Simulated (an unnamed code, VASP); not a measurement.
# BaMg2As2: VASP beside the unnamed code

Wanted: the spread between two codes on one cell, functional and k mesh.

Main program and level: unnamed code; plane waves, with VASP 6.6.1 beside it; single point at LDA.

### Step 1. Set-up

The structure is trigonal, space group P-3m1 (No. 164). The conventional cell has a = 4.493 Å, b = 4.493 Å, c = 7.770 Å, α = 90.00°, β = 90.00°, γ = 120.00°. Ba has 6 As at 3.36 Å nearest. As has 4 Mg at 2.70 to 2.71 Å and 3 Ba at 3.36 Å nearest. Mg has 4 As at 2.70 to 2.71 Å nearest. Farther neighbours are not listed.

### Step 2. The unnamed code: single point, LDA

The unnamed code runs on its default PAW (the set named soft_2) files.

With cell and atoms fixed, the geometry can't cause a difference; cores, projectors, grids and the points listed under the comparison can.

Contents of input.yaml:

```yaml
crystal:
  lattice:
    - [4.4929835553, 0.0, 0.0]
    - [-2.2464917776, 3.8910378977, 0.0]
    - [0.0, 0.0, 7.77005598]
  atoms:
    - { symbol: Ba, position: [0.0, 0.0, 0.0] }
    - { symbol: As, position: [0.3333333333, 0.6666666667, 0.27523528] }
    - { symbol: As, position: [0.6666666667, 0.3333333333, 0.72476472] }
    - { symbol: Mg, position: [0.3333333333, 0.6666666667, 0.6227365] }
    - { symbol: Mg, position: [0.6666666667, 0.3333333333, 0.3772635] }
hamiltonian:
  xc: lda
  pseudopotentials: { kind: paw }
kpoints:
  mp_grid: { grid: [5, 5, 3] }
scf:
  occupations: { method: gaussian, width: 0.01 }
  n_extra_bands: 5
output:
  forces: true
  stress: true
  eigenvalues: true
```

Command:

```
$ dft run input.yaml --threads 2 --pin off --max-ram 4608MiB --backend cpu --events-out ev --progress --plain --runs-dir out
```

Numbers of over 12 decimals in the logs are rounded to 6 here.

Log:

```text
scf.n_extra_bands = 5 over 30 filled bands (N_el = 60.0): the run solves 35 bands
Engine: dft, aarch64-unknown-linux-gnu
Pseudopotentials: kind: paw
Pseudopotential: Ba, paw, valence charge 10, recommended cutoff 420 eV (normal), Ba.paw
Pseudopotential: As, paw, valence charge 15, recommended cutoff 420 eV (normal), As.paw
Pseudopotential: Mg, paw, valence charge 10, recommended cutoff 420 eV (normal), Mg.paw
Functional definition: SPW92
  exchange = slater_x
  correlation = pw_c
Crystal: 5 atoms, lattice volume = 135.839 Å³
Basis set: ecut = 420 eV, 2635 PW (Γ)
Bands: 35, of which v1, the nominal top of the filled ones, is band 30 counted from 1 (29 counted from 0)
Symmetry: 12 space group operations
Space group: P-3m1 (ITA 164), of the structure as read, at distance tolerance 5.1e-5 Å
k-points: 12 of 75
Non-local potential: Ba, projectors of the file, l = 0: 3, l = 1: 2, l = 2: 2, l = 3: 2
Non-local potential: As, projectors of the file, l = 0: 2, l = 1: 2, l = 2: 3, l = 3: 1
Non-local potential: Mg, projectors of the file, l = 0: 3, l = 1: 2, l = 2: 1
PAW form: soft (Blöchl's): semilocal exchange-correlation on the pseudo side does not see the compensation charge
PAW frozen core: Ba, regenerated for the run's functional, and the local potential with it (the file was generated under x = pbe(κ = 0.804, μ = 0.219515), c = pbe(β = 0.066725))
PAW frozen core: As, regenerated for the run's functional, and the local potential with it (the file was generated under x = pbe(κ = 0.804, μ = 0.219515), c = pbe(β = 0.066725))
PAW frozen core: Mg, regenerated for the run's functional, and the local potential with it (the file was generated under x = pbe(κ = 0.804, μ = 0.219515), c = pbe(β = 0.066725))
PAW one-centre angular grid: Ba, 194 points (default); XC on 64 Gauss nodes
PAW one-centre angular grid: As, 590 points (default); XC on 64 Gauss nodes
PAW one-centre angular grid: Mg, 110 points (default); XC on 64 Gauss nodes
Initial density: superposition of atomic densities (neutral atoms: chi_scale 0, normalization atom), corrected by the library's trained network
Initial wavefunctions: pseudopotential atomic-orbital guess
Functional: x = slater, c = lda
SCF iter   1: F=—  HF=-19134.995880 eV  |F-HF|=—  |Δ(HF+E_count)|=         —  Δρ=5.12e-3  dr2=1.59e-2  ethr=1.77e-3  ⟨swp⟩=8.3  Hψ=1941  notcnv=0
preconditioner: auto → Resta (q_TF=auto, 2.381 Å⁻¹)  ε∞=3.6  [insulator: Δε(μ)=1.100 eV  Ē_g=9.259 eV  σ=0.010 eV  W_gap=1.00  n_scr=34 (ndim 8)  ℏωp=14.9 eV  f_vac=0.022  D(μ)=0.00/eV (n_scr^D=0)  ε∞_Penn≈3.6]
SCF iter   2: F=—  HF=-19134.987183 eV  |F-HF|=—  |Δ(HF+E_count)|=   8.70e-3  Δρ=2.34e-3  dr2=5.53e-3  ethr=2.66e-5  ⟨swp⟩=2.4  Hψ=934  notcnv=0  defer=12
SCF iter   3: F=—  HF=-19134.986110 eV  |F-HF|=—  |Δ(HF+E_count)|=   1.07e-3  Δρ=6.71e-4  dr2=8.13e-4  ethr=9.21e-6  ⟨swp⟩=3.0  Hψ=832  notcnv=0  defer=12
SCF iter   4: F=—  HF=-19134.986026 eV  |F-HF|=—  |Δ(HF+E_count)|=   8.41e-5  Δρ=2.32e-4  dr2=8.43e-5  ethr=1.36e-6  ⟨swp⟩=2.1  Hψ=790  notcnv=0  defer=12
SCF iter   5: F=—  HF=-19134.986021 eV  |F-HF|=—  |Δ(HF+E_count)|=   4.79e-6  Δρ=3.94e-5  dr2=2.88e-6  ethr=1.41e-7  ⟨swp⟩=1.2  Hψ=464  notcnv=0  defer=12
SCF iter   6: F=—  HF=-19134.986022 eV  |F-HF|=—  |Δ(HF+E_count)|=   7.47e-7  Δρ=1.08e-5  dr2=2.75e-7  ethr=4.80e-9  ⟨swp⟩=2.0  Hψ=736  notcnv=0  defer=12
SCF iter   7: F=-19134.986022 eV  HF=-19134.986022 eV  |F-HF|=4.53e-8  |Δ(HF+E_count)|=   1.26e-7  Δρ=4.65e-6  dr2=5.84e-8  ethr=1.67e-10  ⟨swp⟩=9.8  Hψ=2153  notcnv=0
SCF 1 converged in 7 iterations: F = -19134.986022 eV  dr2 = 5.84e-8
  greatest PAW one-centre occupation: 1.000 electrons in one spin orbital (limit 2), on the Mg atom at site 4 (counted from 0), in its partial waves of l = 1
SCF converged after 7 iterations
Free energy (F): -19134.986022 eV
Harris-Foulkes:  -19134.986022 eV  (|F-HF|=4.53e-8)
Internal energy: -19134.986022 eV  (E = F + TS)
E sigma→0 (E₀):  -19134.986022 eV
Fermi energy:    7.323034 eV
--- Per-component energies (eV) ---
  E_band       = -1265.882572
  E_kinetic    = 529.551790
  E_local      = -7942.430408  (includes V_loc(G=0)·N_el)
  E_nonlocal   = -1077.993502
  E_hartree    = 3620.011052
  E_xc         = -383.494539
  E_vxc        = -371.354689  (∫ρ·V_xc dr)
  E_paw        = -9108.369738  (= ΣΔE_a)
  E_vpaw       = 356.324556  (= ΣTr[D̂ρ^β])
  E_aug_tail   = 0.000018  (compensation charges beyond the density's cutoff)
  E_ewald      = -4776.994630
  E_core_change = 4.733934  (= ΣΔE_core)
  E_smearing   = -0.000000  (= −TS)
  E_closure    = 0.000000  (closes the sum)
  Σ components = -19134.986022   (vs F -19134.986022, Δ=0.00e0)
--- Forces (eV/Å), atoms counted from 1 ---
  atom   1  Ba     0.00000000     0.00000000     0.00000000
  atom   2  As    -0.00000000    -0.00000000    -0.14959984
  atom   3  As     0.00000000     0.00000000     0.14959984
  atom   4  Mg    -0.00000000    -0.00000000     0.02366771
  atom   5  Mg     0.00000000     0.00000000    -0.02366771
  max |Σ_I F_I| component: 2.78e-17 eV/Å
--- Stress (GPa, compression-positive) ---
       -2.594365      -0.000000       0.000000
       -0.000000      -2.594365       0.000000
       -0.000000       0.000000      -2.928755
  P = ⅓ Tr σ = -2.7058 GPa (-27.058 kbar)
--- Band table (eV; the first three rows and the last of 12) ---
  k-point 0: bands = [... 26 lower, 5.9148, 6.6988, 6.7643, 6.7643, 8.0124, 8.8306, 9.1442, 9.9882, ... 1 higher]
  k-point 1: bands = [... 26 lower, 6.0792, 6.0792, 6.4929, 6.4929, 8.6149, 9.1539, 9.8062, 9.8082, ... 1 higher]
  k-point 2: bands = [... 26 lower, 5.3527, 5.7986, 6.2718, 6.3766, 8.6367, 9.0097, 10.2606, 10.3522, ... 1 higher]
  k-point 11: bands = [... 26 lower, 4.7341, 5.2521, 5.4707, 5.9171, 8.7084, 9.6590, 10.4203, 10.7593, ... 1 higher]
```

Elapsed: 1.8 s, on 2 threads of Arm Neoverse V2, shared host; peak memory 0.4 GiB.

The run ends at a pressure of -2.71 GPa, with forces up to 0.15 eV/Å.

### Step 3. VASP: single point, LDA

The same cell, functional (in two slightly different forms), mesh and smearing now go to VASP, with its own data sets and cutoff.

Lines of VASP's logs that name or quote its potential files are left out.

Contents of INCAR:

```
SYSTEM = BaMg2As2
PREC = Accurate
ENCUT = 400
EDIFF = 1E-07
NELM = 100
ISMEAR = 0
SIGMA = 0.01
LREAL = .FALSE.
ALGO = Normal
GGA = CA
NBANDS = 18
LORBIT = 11
LWAVE = .FALSE.
LCHARG = .FALSE.
KPAR = 2
```

Contents of POSCAR:

```
BaMg2As2
1.0
    4.4929835553      0.0000000000      0.0000000000
   -2.2464917776      3.8910378977      0.0000000000
    0.0000000000      0.0000000000      7.7700559800
Ba As Mg
1 2 2
Direct
    0.0000000000      0.0000000000      0.0000000000
    0.3333333333      0.6666666667      0.2752352800
    0.6666666667      0.3333333333      0.7247647200
    0.3333333333      0.6666666667      0.6227365000
    0.6666666667      0.3333333333      0.3772635000
```

Contents of KPOINTS:

```
Automatic mesh
0
Gamma
5 5 3
0 0 0
```

Potentials, in the order of the species: Ba_sv_GW, As and Mg (PBE family, release 64).

Command:

```
$ mpirun -np 2 vasp_std
```

Log:

```text
[banner, memory and clock lines left out]
running    2 mpi-ranks, on    1 nodes
 distrk:  each k-point on    1 cores,    2 groups
 distr:  one band on    1 cores,    1 groups

 POSCAR found type information on POSCAR BaAsMg
 POSCAR found :  3 types and       5 ions
|                                                                             |
|               ----> ADVICE to this user running VASP <----                  |
|                                                                             |
|     You enforced a specific xc type in the INCAR file but a different       |
|     [... a line on the potential file left out ...]
|     I HOPE YOU KNOW WHAT YOU ARE DOING!                                     |
|                                                                             |

 LDA part: xc-table for (Slater(with rela. corr.)+CA(PZ))
 , standard interpolation
 POSCAR, INCAR and KPOINTS ok, starting setup
 FFT: planning ... GRIDC
 FFT: planning ... GRID_SOFT
 FFT: planning ... GRID
 WAVECAR not read
 entering main loop
       N       E                     dE             d eps       ncg     rms          rms(c)
DAV:   1     0.144312560171E+03    0.14431E+03   -0.75612E+03   432   0.897E+02
DAV:   2    -0.282226447862E+01   -0.14713E+03   -0.14371E+03   640   0.305E+02
DAV:   3    -0.236507893419E+02   -0.20829E+02   -0.19964E+02   704   0.939E+01
DAV:   4    -0.243118278611E+02   -0.66104E+00   -0.66032E+00   680   0.180E+01
DAV:   5    -0.243227563947E+02   -0.10929E-01   -0.10926E-01   728   0.292E+00    0.513E+00
DAV:   6    -0.230167115181E+02    0.13060E+01   -0.28353E+00   504   0.665E+00    0.230E+00
DAV:   7    -0.228975346248E+02    0.11918E+00   -0.12375E+00   744   0.588E+00    0.155E+00
DAV:   8    -0.228898343723E+02    0.77003E-02   -0.43609E-02   584   0.112E+00    0.126E+00
DAV:   9    -0.228844424961E+02    0.53919E-02   -0.99908E-03   704   0.747E-01    0.215E-01
DAV:  10    -0.228835177478E+02    0.92475E-03   -0.38757E-03   512   0.221E-01    0.129E-01
DAV:  11    -0.228835567602E+02   -0.39012E-04   -0.58413E-04   736   0.173E-01    0.327E-02
DAV:  12    -0.228835454673E+02    0.11293E-04   -0.46977E-05   512   0.284E-02    0.116E-02
DAV:  13    -0.228835466128E+02   -0.11455E-05   -0.31100E-06   720   0.146E-02    0.121E-02
DAV:  14    -0.228835464815E+02    0.13133E-06   -0.32933E-07   616   0.355E-03    0.394E-03
DAV:  15    -0.228835464868E+02   -0.53594E-08   -0.10187E-07   360   0.236E-03
   1 F= -.22883546E+02 E0= -.22883546E+02  d E =-.110913E-22
```

Parts of OUTCAR (step 3):

```text
ion  position               nearest neighbor table
   1  0.000  0.000  0.000-
   2  0.333  0.667  0.275-   4 2.70   5 2.71   5 2.71   5 2.71
   3  0.667  0.333  0.725-   5 2.70   4 2.71   4 2.71   4 2.71
   4  0.333  0.667  0.623-   2 2.70   3 2.71   3 2.71   3 2.71   5 3.22   5 3.22   5 3.22
   5  0.667  0.333  0.377-   3 2.70   2 2.71   2 2.71   2 2.71   4 3.22   4 3.22   4 3.22

  LATTYP: Found a hexagonal cell.
 ALAT       =     4.4929835553
 C/A-ratio  =     1.7293755662

 Subroutine GETGRP returns: Found 12 space group operations
 (whereof 12 operations were pure point group operations)

The static configuration has the point symmetry D_3d.

 Found     12 irreducible k-points:

   k-points           NKPTS =     12   k-points in BZ     NKDIM =     12   number of bands    NBANDS=     18

   dimension x,y,z NGX =    30 NGY =   30 NGZ =   54
   dimension x,y,z NGXF=    60 NGYF=   60 NGZF=  108

   ENCUT  =  400.0 eV  29.40 Ry    5.42 a.u.   7.33  7.33 12.67*2*pi/ulx,y,z

   NELECT =      24.0000    total number of electrons

 k-points in reciprocal lattice and weights: Automatic mesh
   0.00000000  0.00000000  0.00000000       0.013
   0.20000000 -0.00000000  0.00000000       0.080
   0.40000000 -0.00000000  0.00000000       0.080
   0.20000000  0.20000000  0.00000000       0.080
   0.40000000  0.20000000  0.00000000       0.080
   0.00000000  0.00000000  0.33333333       0.027
   0.20000000 -0.00000000  0.33333333       0.080
   0.00000000  0.20000000  0.33333333       0.080
   0.40000000 -0.00000000  0.33333333       0.080
   0.00000000  0.40000000  0.33333333       0.080
   0.20000000  0.20000000  0.33333333       0.160
   0.40000000  0.20000000  0.33333333       0.160

 average (electrostatic) potential at core
       1 -82.7927       2 -49.6195       3 -49.6195       4 -37.4335       5 -37.4335

 E-fermi :   3.0000

 k-point     1 :       0.0000    0.0000    0.0000
  band No.  band energies     occupation
    ...
      8       2.0789      2.00000
      9       2.0789      2.00000
     10       2.8699      2.00000
     11       2.9336      2.00000
     12       2.9336      2.00000
     13       4.2137      0.00000
     14       5.0166      0.00000
     15       5.3071      0.00000
     16       6.1458      0.00000
     17       6.1459      0.00000
    ...

 k-point     2 :       0.2000   -0.0000    0.0000
  band No.  band energies     occupation
    ...
      8       1.0446      2.00000
      9       1.5221      2.00000
     10       1.9624      2.00000
     11       2.4402      2.00000
     12       2.5433      2.00000
     13       4.7978      0.00000
     14       5.1897      0.00000
     15       6.4353      0.00000
     16       6.5105      0.00000
     17       6.6513      0.00000
    ...

 k-point     3 :       0.4000   -0.0000    0.0000
  band No.  band energies     occupation
    ...
      8       0.1704      2.00000
      9       1.3115      2.00000
     10       1.7757      2.00000
     11       1.8208      2.00000
     12       2.0797      2.00000
     13       4.0398      0.00000
     14       6.1444      0.00000
     15       6.6248      0.00000
     16       7.0572      0.00000
     17       7.6697      0.00000
    ...

  Total       -2.0810625     -2.0810625     -2.3413132     -0.0000000      0.0000000     -0.0000000
  in kB      -24.5454656    -24.5454656    -27.6150387     -0.0000000      0.0000000     -0.0000000
  external PRESSURE =     -25.5686566 kB  Pullay stress =       0.0000000 kB

  energy-cutoff  :      400.00
  volume of cell :      135.84
      direct lattice vectors                 reciprocal lattice vectors
     4.492983555  0.000000000  0.000000000     0.222569254  0.128500419  0.000000000
    -2.246491778  3.891037898  0.000000000     0.000000000  0.257000838  0.000000000
     0.000000000  0.000000000  7.770055980     0.000000000  0.000000000  0.128699201

 POSITION                                       TOTAL-FORCE (eV/Angst)
 -----------------------------------------------------------------------------------
      0.00000      0.00000      0.00000         0.000000      0.000000      0.000000
     -0.00000      2.59403      2.13859        -0.000000      0.000000     -0.166122
      2.24649      1.29701      5.63146        -0.000000      0.000000      0.166122
     -0.00000      2.59403      4.83870         0.000000      0.000000      0.029286
      2.24649      1.29701      2.93136         0.000000      0.000000     -0.029286
 -----------------------------------------------------------------------------------
    total drift:                                0.000000      0.000000     -0.000000

  FREE ENERGIE OF THE ION-ELECTRON SYSTEM (eV)
  ---------------------------------------------------
  free  energy   TOTEN  =       -22.8835464868 eV

  energy  without entropy=      -22.8835464868  energy(sigma->0) =      -22.88354649

 total charge
# of ion       s       p       d       f       tot
--------------------------------------------------
    1        1.883   4.489   0.130   0.013   6.515
    2        1.212   1.621   0.007   0.000   2.841
    3        1.212   1.621   0.007   0.000   2.841
    4        0.181   0.140   0.025   0.000   0.347
    5        0.181   0.140   0.025   0.000   0.347
--------------------------------------------------
tot          4.669   8.013   0.195   0.013  12.890

[... 3 further parts left out ...]
```

The PAW data sets were made with PBE, though LDA sets exist; this is a small mismatch.

### Step 4. Differences

Known differences besides the potentials themselves: the two LDA forms differ slightly; the data sets hold 60 valence electrons in the unnamed code (default PAW (the set named soft_2) files) and 24 in VASP; the cutoff is 420 eV in the unnamed code and 400 eV in VASP; the unnamed code makes its cores anew for this functional, VASP keeps those of its PBE data sets; VASP's log shows a relativistic correction to its local exchange, the unnamed code's none. Total energies have different zeros and are not compared.

Compared:

```csv
quantity,unnamed code,VASP,difference
gap on the k mesh (eV),1.118,1.106,+0.011
```

Forces (eV/Å; atoms numbered as in POSCAR):

```csv
atom,"unnamed code x, y, z","VASP x, y, z"
Ba1,"0.000, 0.000, 0.000","0.000, 0.000, 0.000"
As2,"0.000, 0.000, -0.150","0.000, 0.000, -0.166"
As3,"0.000, 0.000, 0.150","0.000, 0.000, 0.166"
Mg4,"0.000, 0.000, 0.024","0.000, 0.000, 0.029"
Mg5,"0.000, 0.000, -0.024","0.000, 0.000, -0.029"
```

The forces differ by 6.4 meV/Å r.m.s., which is 10.3 % of the r.m.s. force of 0.06 eV/Å (both taken over all components). Not compared: the pressure (VASP's GW data sets at this cutoff don't carry it). A gap on the mesh is an upper bound, since the band edges may lie between its points.

### Step 5. Other set-ups

Further runs change the set-up of one program: the unnamed code's method, potentials or start, or VASP's data sets, cutoff or form of LDA. The table gives the unnamed code less VASP for each quantity, since a change that brings one quantity closer may part another.

```csv
run,r.m.s. force difference (meV/Å),gap on the k mesh (eV)
as above,6.4,0.011
The unnamed code's all-electron LAPW method,5.6,0.011
```

The further unnamed-code run took 9.2 s on 2 threads of Arm Neoverse V2, shared host.

### Step 6. What came out

```json
{"r.m.s. force difference (single point, LDA)": "6.4 meV/Å"}
```

What this shows: The r.m.s. force difference is 6.4 meV/Å (single point, LDA), within the 12 meV/Å picked in this series as the mark of a large difference. For single point, LDA, no further run moves any of the tabulated differences by more than a quarter of its size. Such differences can come from data sets, numerical settings and the points named under the comparisons, not from the functional's error against experiment.

[Lines on the potential files, build, host, timing and source positions are cut from VASP's logs without a mark.]

[Logs are printed without paths, hosts, clocks, repeated set-up lines and the standing remarks that a program may print on its own settings, such as how far it seeks lower states.]

[Hosts, paths, dates, database ids (printed as entryN), source tags and the programs' standing remarks are cut or masked in the printed files.]

[VASP's PBE data sets in a run with another functional are called a small mismatch above; for pressures it isn't always small: they can move by 1 GPa and more.]
